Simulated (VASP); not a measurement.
# Core-hole spectrum of MoS2, part 2 of 4

What does the core hole do to the absorption edge in MoS2? The cell has space group P6_3/mmc. The start is a cell from a database of measured crystal structures.

VASP 6.6.1, plane waves and PAW; the level of theory is named at each step.

Still holding for the runs below: This run has no spin polarisation, although Mo can carry a moment.

So far: The structure; Supercell without a hole.

The database entry behind the starting cell differs from later determinations by our own check (about 0.3 % long), so it need not match the best structure at ambient conditions.

### 2. Supercell without a hole (continued)

Level of this step: PBE, no spin polarisation; plane waves and PAW (Mo_sv, Mo_sv, S) (VASP).

From OUTCAR (step 2):

```text
ion  position               nearest neighbor table
   1  0.111  0.222  0.250-  28 2.41  34 2.41  46 2.41  52 2.41  47 2.41  29 2.41   4 3.17   7 3.17
                             3 3.17   9 3.17   5 3.17   2 3.17
   2  0.111  0.556  0.250-  35 2.41  53 2.41  48 2.41  30 2.41  29 2.41  47 2.41   5 3.17   8 3.17
                             6 3.17   3 3.17   7 3.17   1 3.17
   3  0.111  0.889  0.250-  30 2.41  36 2.41  48 2.41  54 2.41  28 2.41  46 2.41   6 3.17   9 3.17
                             2 3.17   4 3.17   8 3.17   1 3.17
   4  0.444  0.222  0.250-  28 2.41  46 2.41  32 2.41  50 2.41  49 2.41  31 2.41   1 3.17   3 3.17
                             6 3.17   7 3.17   5 3.17   8 3.17
   5  0.444  0.556  0.250-  29 2.41  47 2.41  33 2.41  51 2.41  50 2.41  32 2.41   2 3.17   6 3.17
                             1 3.17   9 3.17   8 3.17   4 3.17
   6  0.444  0.889  0.250-  30 2.41  48 2.41  31 2.41  49 2.41  33 2.41  51 2.41   3 3.17   2 3.17
                             5 3.17   4 3.17   7 3.17   9 3.17
   7  0.778  0.222  0.250-  31 2.41  49 2.41  34 2.41  52 2.41  35 2.41  53 2.41   1 3.17   9 3.17
                             6 3.17   2 3.17   4 3.17   8 3.17
   8  0.778  0.556  0.250-  32 2.41  50 2.41  36 2.41  54 2.41  53 2.41  35 2.41   2 3.17   9 3.17
                             3 3.17   5 3.17   7 3.17   4 3.17
   9  0.778  0.889  0.250-  33 2.41  51 2.41  36 2.41  54 2.41  52 2.41  34 2.41   3 3.17   8 3.17
                             7 3.17   1 3.17   5 3.17   6 3.17
  10  0.222  0.111  0.750-  22 2.41  40 2.41  37 2.41  19 2.41  39 2.41  21 2.41  16 3.17  11 3.17
                            12 3.17  18 3.17  14 3.17  13 3.17
  11  0.222  0.444  0.750-  23 2.41  41 2.41  37 2.41  19 2.41  38 2.41  20 2.41  17 3.17  10 3.17
                            16 3.17  14 3.17  12 3.17  15 3.17
  12  0.222  0.778  0.750-  24 2.41  42 2.41  39 2.41  21 2.41  20 2.41  38 2.41  18 3.17  10 3.17
                            13 3.17  17 3.17  15 3.17  11 3.17
  13  0.556  0.111  0.750-  25 2.41  43 2.41  42 2.41  24 2.41  22 2.41  40 2.41  16 3.17  14 3.17
                            17 3.17  15 3.17  12 3.17  10 3.17
  14  0.556  0.444  0.750-  26 2.41  44 2.41  40 2.41  22 2.41  41 2.41  23 2.41  17 3.17  13 3.17
                            10 3.17  18 3.17  11 3.17  15 3.17
  15  0.556  0.778  0.750-  27 2.41  45 2.41  41 2.41  23 2.41  42 2.41  24 2.41  18 3.17  16 3.17
                            13 3.17  12 3.17  11 3.17  14 3.17
  16  0.889  0.111  0.750-  19 2.41  25 2.41  37 2.41  43 2.41  27 2.41  45 2.41  13 3.17  10 3.17
                            17 3.17  15 3.17  11 3.17  18 3.17
  17  0.889  0.444  0.750-  20 2.41  38 2.41  25 2.41  43 2.41  26 2.41  44 2.41  14 3.17  11 3.17
                            13 3.17  16 3.17  12 3.17  18 3.17
  18  0.889  0.778  0.750-  21 2.41  27 2.41  39 2.41  45 2.41  44 2.41  26 2.41  15 3.17  12 3.17
                            10 3.17  16 3.17  14 3.17  17 3.17
  19  0.111  0.222  0.623-  10 2.41  16 2.41  11 2.41
  20  0.111  0.556  0.623-  17 2.41  12 2.41  11 2.41
  21  0.111  0.889  0.623-  12 2.41  18 2.41  10 2.41
  22  0.444  0.222  0.623-  10 2.41  14 2.41  13 2.41
  23  0.444  0.556  0.623-  11 2.41  15 2.41  14 2.41
  24  0.444  0.889  0.623-  12 2.41  13 2.41  15 2.41
  25  0.778  0.222  0.623-  13 2.41  16 2.41  17 2.41
  26  0.778  0.556  0.623-  14 2.41  18 2.41  17 2.41
  27  0.778  0.889  0.623-  15 2.41  18 2.41  16 2.41
  28  0.222  0.111  0.123-   4 2.41   1 2.41   3 2.41
  29  0.222  0.444  0.123-   5 2.41   1 2.41   2 2.41
  30  0.222  0.778  0.123-   6 2.41   3 2.41   2 2.41
  31  0.556  0.111  0.123-   7 2.41   6 2.41   4 2.41
  32  0.556  0.444  0.123-   8 2.41   4 2.41   5 2.41
  33  0.556  0.778  0.123-   9 2.41   5 2.41   6 2.41
  34  0.889  0.111  0.123-   1 2.41   7 2.41   9 2.41
  35  0.889  0.444  0.123-   2 2.41   7 2.41   8 2.41
  36  0.889  0.778  0.123-   3 2.41   9 2.41   8 2.41
  37  0.111  0.222  0.877-  10 2.41  16 2.41  11 2.41
[...]
53  0.889  0.444  0.377-   2 2.41   7 2.41   8 2.41
  54  0.889  0.778  0.377-   3 2.41   9 2.41   8 2.41

  LATTYP: Found a hexagonal cell.
 ALAT       =     9.5070000000
 C/A-ratio  =     1.2963079836

 Subroutine GETGRP returns: Found 12 space group operations
 (whereof  2 operations were pure point group operations)

The static configuration has the point symmetry C_1h.
 The point group associated with its full space group is D_3h.

 Found      4 irreducible k-points:

   k-points           NKPTS =      4   k-points in BZ     NKDIM =      4   number of bands    NBANDS=    272

   dimension x,y,z NGX =    64 NGY =   64 NGZ =   80
   dimension x,y,z NGXF=   128 NGYF=  128 NGZF=  160

   ENCUT  =  400.0 eV  29.40 Ry    5.42 a.u.  15.50 15.50 20.10*2*pi/ulx,y,z

   NELECT =     468.0000    total number of electrons

 k-points in reciprocal lattice and weights: Automatic mesh
   0.00000000  0.00000000  0.00000000       0.125
   0.50000000  0.00000000  0.00000000       0.375
   0.00000000  0.00000000  0.50000000       0.125
   0.50000000  0.00000000  0.50000000       0.375

 the core state eigenenergies are
   1-  1s -19809.0338  2s  -2789.2206  2p  -2492.2211  3s   -466.4108  3p   -369.1177
       3d   -210.9421
   2-  1s -19809.0330  2s  -2789.2198  2p  -2492.2203  3s   -466.4101  3p   -369.1170
       3d   -210.9414
   3-  1s -19809.0330  2s  -2789.2198  2p  -2492.2203  3s   -466.4101  3p   -369.1170
       3d   -210.9414
   4-  1s -19809.0330  2s  -2789.2198  2p  -2492.2203  3s   -466.4101  3p   -369.1170
       3d   -210.9414
   5-  1s -19809.0330  2s  -2789.2198  2p  -2492.2203  3s   -466.4101  3p   -369.1170
       3d   -210.9414
   6-  1s -19809.0337  2s  -2789.2204  2p  -2492.2210  3s   -466.4107  3p   -369.1176
       3d   -210.9419
   7-  1s -19809.0330  2s  -2789.2198  2p  -2492.2203  3s   -466.4101  3p   -369.1170
       3d   -210.9414
   8-  1s -19809.0332  2s  -2789.2200  2p  -2492.2206  3s   -466.4103  3p   -369.1173
       3d   -210.9416
   9-  1s -19809.0330  2s  -2789.2198  2p  -2492.2203  3s   -466.4101  3p   -369.1170
       3d   -210.9414
  10-  1s -19809.0330  2s  -2789.2198  2p  -2492.2203  3s   -466.4101  3p   -369.1170
       3d   -210.9414
  11-  1s -19809.0330  2s  -2789.2198  2p  -2492.2203  3s   -466.4101  3p   -369.1170
       3d   -210.9414
  12-  1s -19809.0331  2s  -2789.2199  2p  -2492.2204  3s   -466.4102  3p   -369.1171
       3d   -210.9415
  13-  1s -19809.0331  2s  -2789.2199  2p  -2492.2204  3s   -466.4102  3p   -369.1171
       3d   -210.9415
  14-  1s -19809.0337  2s  -2789.2204  2p  -2492.2209  3s   -466.4106  3p   -369.1175
       3d   -210.9419
[...]
23-  1s  -2392.4376  2s   -198.4862  2p   -143.2616
  24-  1s  -2392.4375  2s   -198.4862  2p   -143.2615
  25-  1s  -2392.4376  2s   -198.4862  2p   -143.2616
  26-  1s  -2392.4376  2s   -198.4863  2p   -143.2617
  27-  1s  -2392.4376  2s   -198.4862  2p   -143.2616
  28-  1s  -2392.4376  2s   -198.4862  2p   -143.2616
  29-  1s  -2392.4376  2s   -198.4862  2p   -143.2616
  30-  1s  -2392.4376  2s   -198.4863  2p   -143.2616
  31-  1s  -2392.4376  2s   -198.4863  2p   -143.2616
  32-  1s  -2392.4376  2s   -198.4862  2p   -143.2616
  33-  1s  -2392.4376  2s   -198.4863  2p   -143.2616
  34-  1s  -2392.4376  2s   -198.4862  2p   -143.2616
  35-  1s  -2392.4376  2s   -198.4862  2p   -143.2616
  36-  1s  -2392.4376  2s   -198.4862  2p   -143.2616
  37-  1s  -2392.4375  2s   -198.4861  2p   -143.2615
[...]
53-  1s  -2392.4376  2s   -198.4862  2p   -143.2616
  54-  1s  -2392.4376  2s   -198.4862  2p   -143.2616

 E-fermi :   7.8555

 k-point     1 :       0.0000    0.0000    0.0000
  band No.  band energies     occupation
    ...
    230       6.7320      2.00000
    231       6.7320      2.00000
    232       6.8942      2.00000
    233       6.8942      2.00000
    234       7.4848      2.00000
    235       8.5505      0.00000
    236       8.5506      0.00000
    237       8.5507      0.00000
    238       8.5511      0.00000
    239       8.8908      0.00000
    ...

 k-point     2 :       0.5000    0.0000    0.0000
  band No.  band energies     occupation
    ...
    230       6.3933      2.00000
    231       6.3933      2.00000
    232       6.3933      2.00000
    233       6.7161      2.00000
    234       6.7161      2.00000
    235       8.3847      0.00000
    236       8.3847      0.00000
    237       8.8440      0.00000
    238       8.8444      0.00000
    239       8.8462      0.00000
    ...

 k-point     3 :       0.0000    0.0000    0.5000
  band No.  band energies     occupation
    ...
    230       6.8038      2.00000
    231       6.8038      2.00000
    232       6.8038      2.00000
    233       7.2199      2.00000
    234       7.2200      2.00000
    235       8.5517      0.00000
    236       8.5518      0.00000
    237       8.5520      0.00000
    238       8.5523      0.00000
    239       9.0598      0.00000
    ...

  Total        8.7209079      8.7209079     11.0216240      0.0000000      0.0000000      0.0000000
  in kB       14.4844822     14.4844822     18.3057221      0.0000000      0.0000000      0.0000000
  external PRESSURE =      15.7582288 kB  Pullay stress =       0.0000000 kB

  energy-cutoff  :      400.00
  volume of cell :      964.65
      direct lattice vectors                 reciprocal lattice vectors
     9.507000000  0.000000000  0.000000000     0.105185653  0.060728965  0.000000000
    -4.753500000  8.233303514  0.000000000     0.000000000  0.121457930  0.000000000
     0.000000000  0.000000000 12.324000000     0.000000000  0.000000000  0.081142486

 POSITION                                       TOTAL-FORCE (eV/Angst)
 -----------------------------------------------------------------------------------
      0.00000      1.82962      3.08100        -0.000000      0.000000     -0.000000
     -1.58450      4.57406      3.08100         0.000236      0.000001     -0.000000
     -3.16900      7.31849      3.08100         0.000119      0.000204     -0.000000
      3.16900      1.82962      3.08100        -0.000117     -0.000205     -0.000000
      1.58450      4.57406      3.08100        -0.000236      0.000001     -0.000000
     -0.00000      7.31849      3.08100         0.000000      0.000000     -0.000000
      6.33800      1.82962      3.08100         0.000117     -0.000205     -0.000000
      4.75350      4.57406      3.08100        -0.000000      0.000000     -0.000000
      3.16900      7.31849      3.08100        -0.000119      0.000204     -0.000000
      1.58450      0.91481      9.24300        -0.000011      0.000006     -0.000000
      0.00000      3.65925      9.24300        -0.000000     -0.000012     -0.000000
     -1.58450      6.40368      9.24300        -0.000205     -0.000118     -0.000000
      4.75350      0.91481      9.24300         0.000000      0.000237     -0.000000
      3.16900      3.65925      9.24300         0.000212      0.000122     -0.000000
      1.58450      6.40368      9.24300         0.000205     -0.000118     -0.000000
      7.92250      0.91481      9.24300         0.000011      0.000006     -0.000000
      6.33800      3.65925      9.24300        -0.000212      0.000122     -0.000000
      4.75350      6.40368      9.24300        -0.000000     -0.000244     -0.000000
      0.00000      1.82962      7.67785        -0.000000      0.000000      0.072029
     -1.58450      4.57406      7.67785         0.000254      0.000045      0.071679
     -3.16900      7.31849      7.67785         0.000166      0.000197      0.071679
      3.16900      1.82962      7.67785        -0.000088     -0.000242      0.071679
      1.58450      4.57406      7.67785        -0.000254      0.000045      0.071679
     -0.00000      7.31849      7.67785        -0.000000      0.000000      0.071535
      6.33800      1.82962      7.67785         0.000088     -0.000242      0.071679
      4.75350      4.57406      7.67785        -0.000000      0.000000      0.071346
      3.16900      7.31849      7.67785        -0.000166      0.000197      0.071679
      1.58450      0.91481      1.51585        -0.000020      0.000011      0.071724
      0.00000      3.65925      1.51585        -0.000000     -0.000023      0.071724
     -1.58450      6.40368      1.51585        -0.000169     -0.000097      0.071376
      4.75350      0.91481      1.51585         0.000000      0.000195      0.071376
      3.16900      3.65925      1.51585         0.000098      0.000057      0.071666
      1.58450      6.40368      1.51585         0.000169     -0.000097      0.071376
      7.92250      0.91481      1.51585         0.000020      0.000011      0.071724
      6.33800      3.65925      1.51585        -0.000098      0.000057      0.071666
      4.75350      6.40368      1.51585         0.000000     -0.000113      0.071666
      0.00000      1.82962     10.80815        -0.000000      0.000000     -0.072029
     -1.58450      4.57406     10.80815         0.000254      0.000045     -0.071679
     -3.16900      7.31849     10.80815         0.000166      0.000197     -0.071679
      3.16900      1.82962     10.80815        -0.000088     -0.000242     -0.071679
      1.58450      4.57406     10.80815        -0.000254      0.000045     -0.071679
     -0.00000      7.31849     10.80815        -0.000000      0.000000     -0.071535
      6.33800      1.82962     10.80815         0.000088     -0.000242     -0.071679
      4.75350      4.57406     10.80815        -0.000000      0.000000     -0.071346
      3.16900      7.31849     10.80815        -0.000166      0.000197     -0.071679
      1.58450      0.91481      4.64615        -0.000020      0.000011     -0.071724
      0.00000      3.65925      4.64615        -0.000000     -0.000023     -0.071724
     -1.58450      6.40368      4.64615        -0.000169     -0.000097     -0.071376
      4.75350      0.91481      4.64615         0.000000      0.000195     -0.071376
      3.16900      3.65925      4.64615         0.000098      0.000057     -0.071666
      1.58450      6.40368      4.64615         0.000169     -0.000097     -0.071376
      7.92250      0.91481      4.64615         0.000020      0.000011     -0.071724
      6.33800      3.65925      4.64615        -0.000098      0.000057     -0.071666
      4.75350      6.40368      4.64615         0.000000     -0.000113     -0.071666
 -----------------------------------------------------------------------------------
    total drift:                               -0.000000     -0.000009      0.000000

  FREE ENERGIE OF THE ION-ELECTRON SYSTEM (eV)
  ---------------------------------------------------
  free  energy   TOTEN  =      -392.4889574878 eV

  energy  without entropy=     -392.4889574878  energy(sigma->0) =     -392.48895749

[... 1 further part left out ...]
```

These are scalar-relativistic Kohn-Sham levels of the ground state, with no core hole, so they are not binding energies.

This step gave:

* free energy (TOTEN): -392.4890 eV
* Fermi energy: 7.856 eV
* pressure: 1.576 GPa

The two shallowest core shells, for the first atom of each element alone. Core levels, by row:

```
atom  shell  level below the valence-band top (eV)
 Mo1     3p                                  376.6
 Mo1     3d                                  218.4
 S19     2s                                    206
 S19     2p                                  150.7
```

Measured cost of this study's runs, whether or not they are used above (VASP, PBE, MoS2, 54 atoms, k-mesh 2×2×2, cutoff 400 eV), all on 8 MPI ranks of Intel Xeon 6975P-C (Granite Rapids), shared host:

| run | wall time |
| --- | --- |
| SCF | 81 s |
| SCF and core-level spectrum, with a core hole | 9.2 min |
| SCF and core-level spectrum | 7.1 min |

[end of part 2 of 4]

[Lines on the potential files, build, host, timing and source positions are cut from VASP's logs without a mark.]

[Logs are printed without paths, hosts, clocks, repeated set-up lines and the standing remarks that a program may print on its own settings, such as how far it seeks lower states.]

[Hosts, paths, dates, database ids (printed as entryN), source tags and the programs' standing remarks are cut or masked in the printed files.]
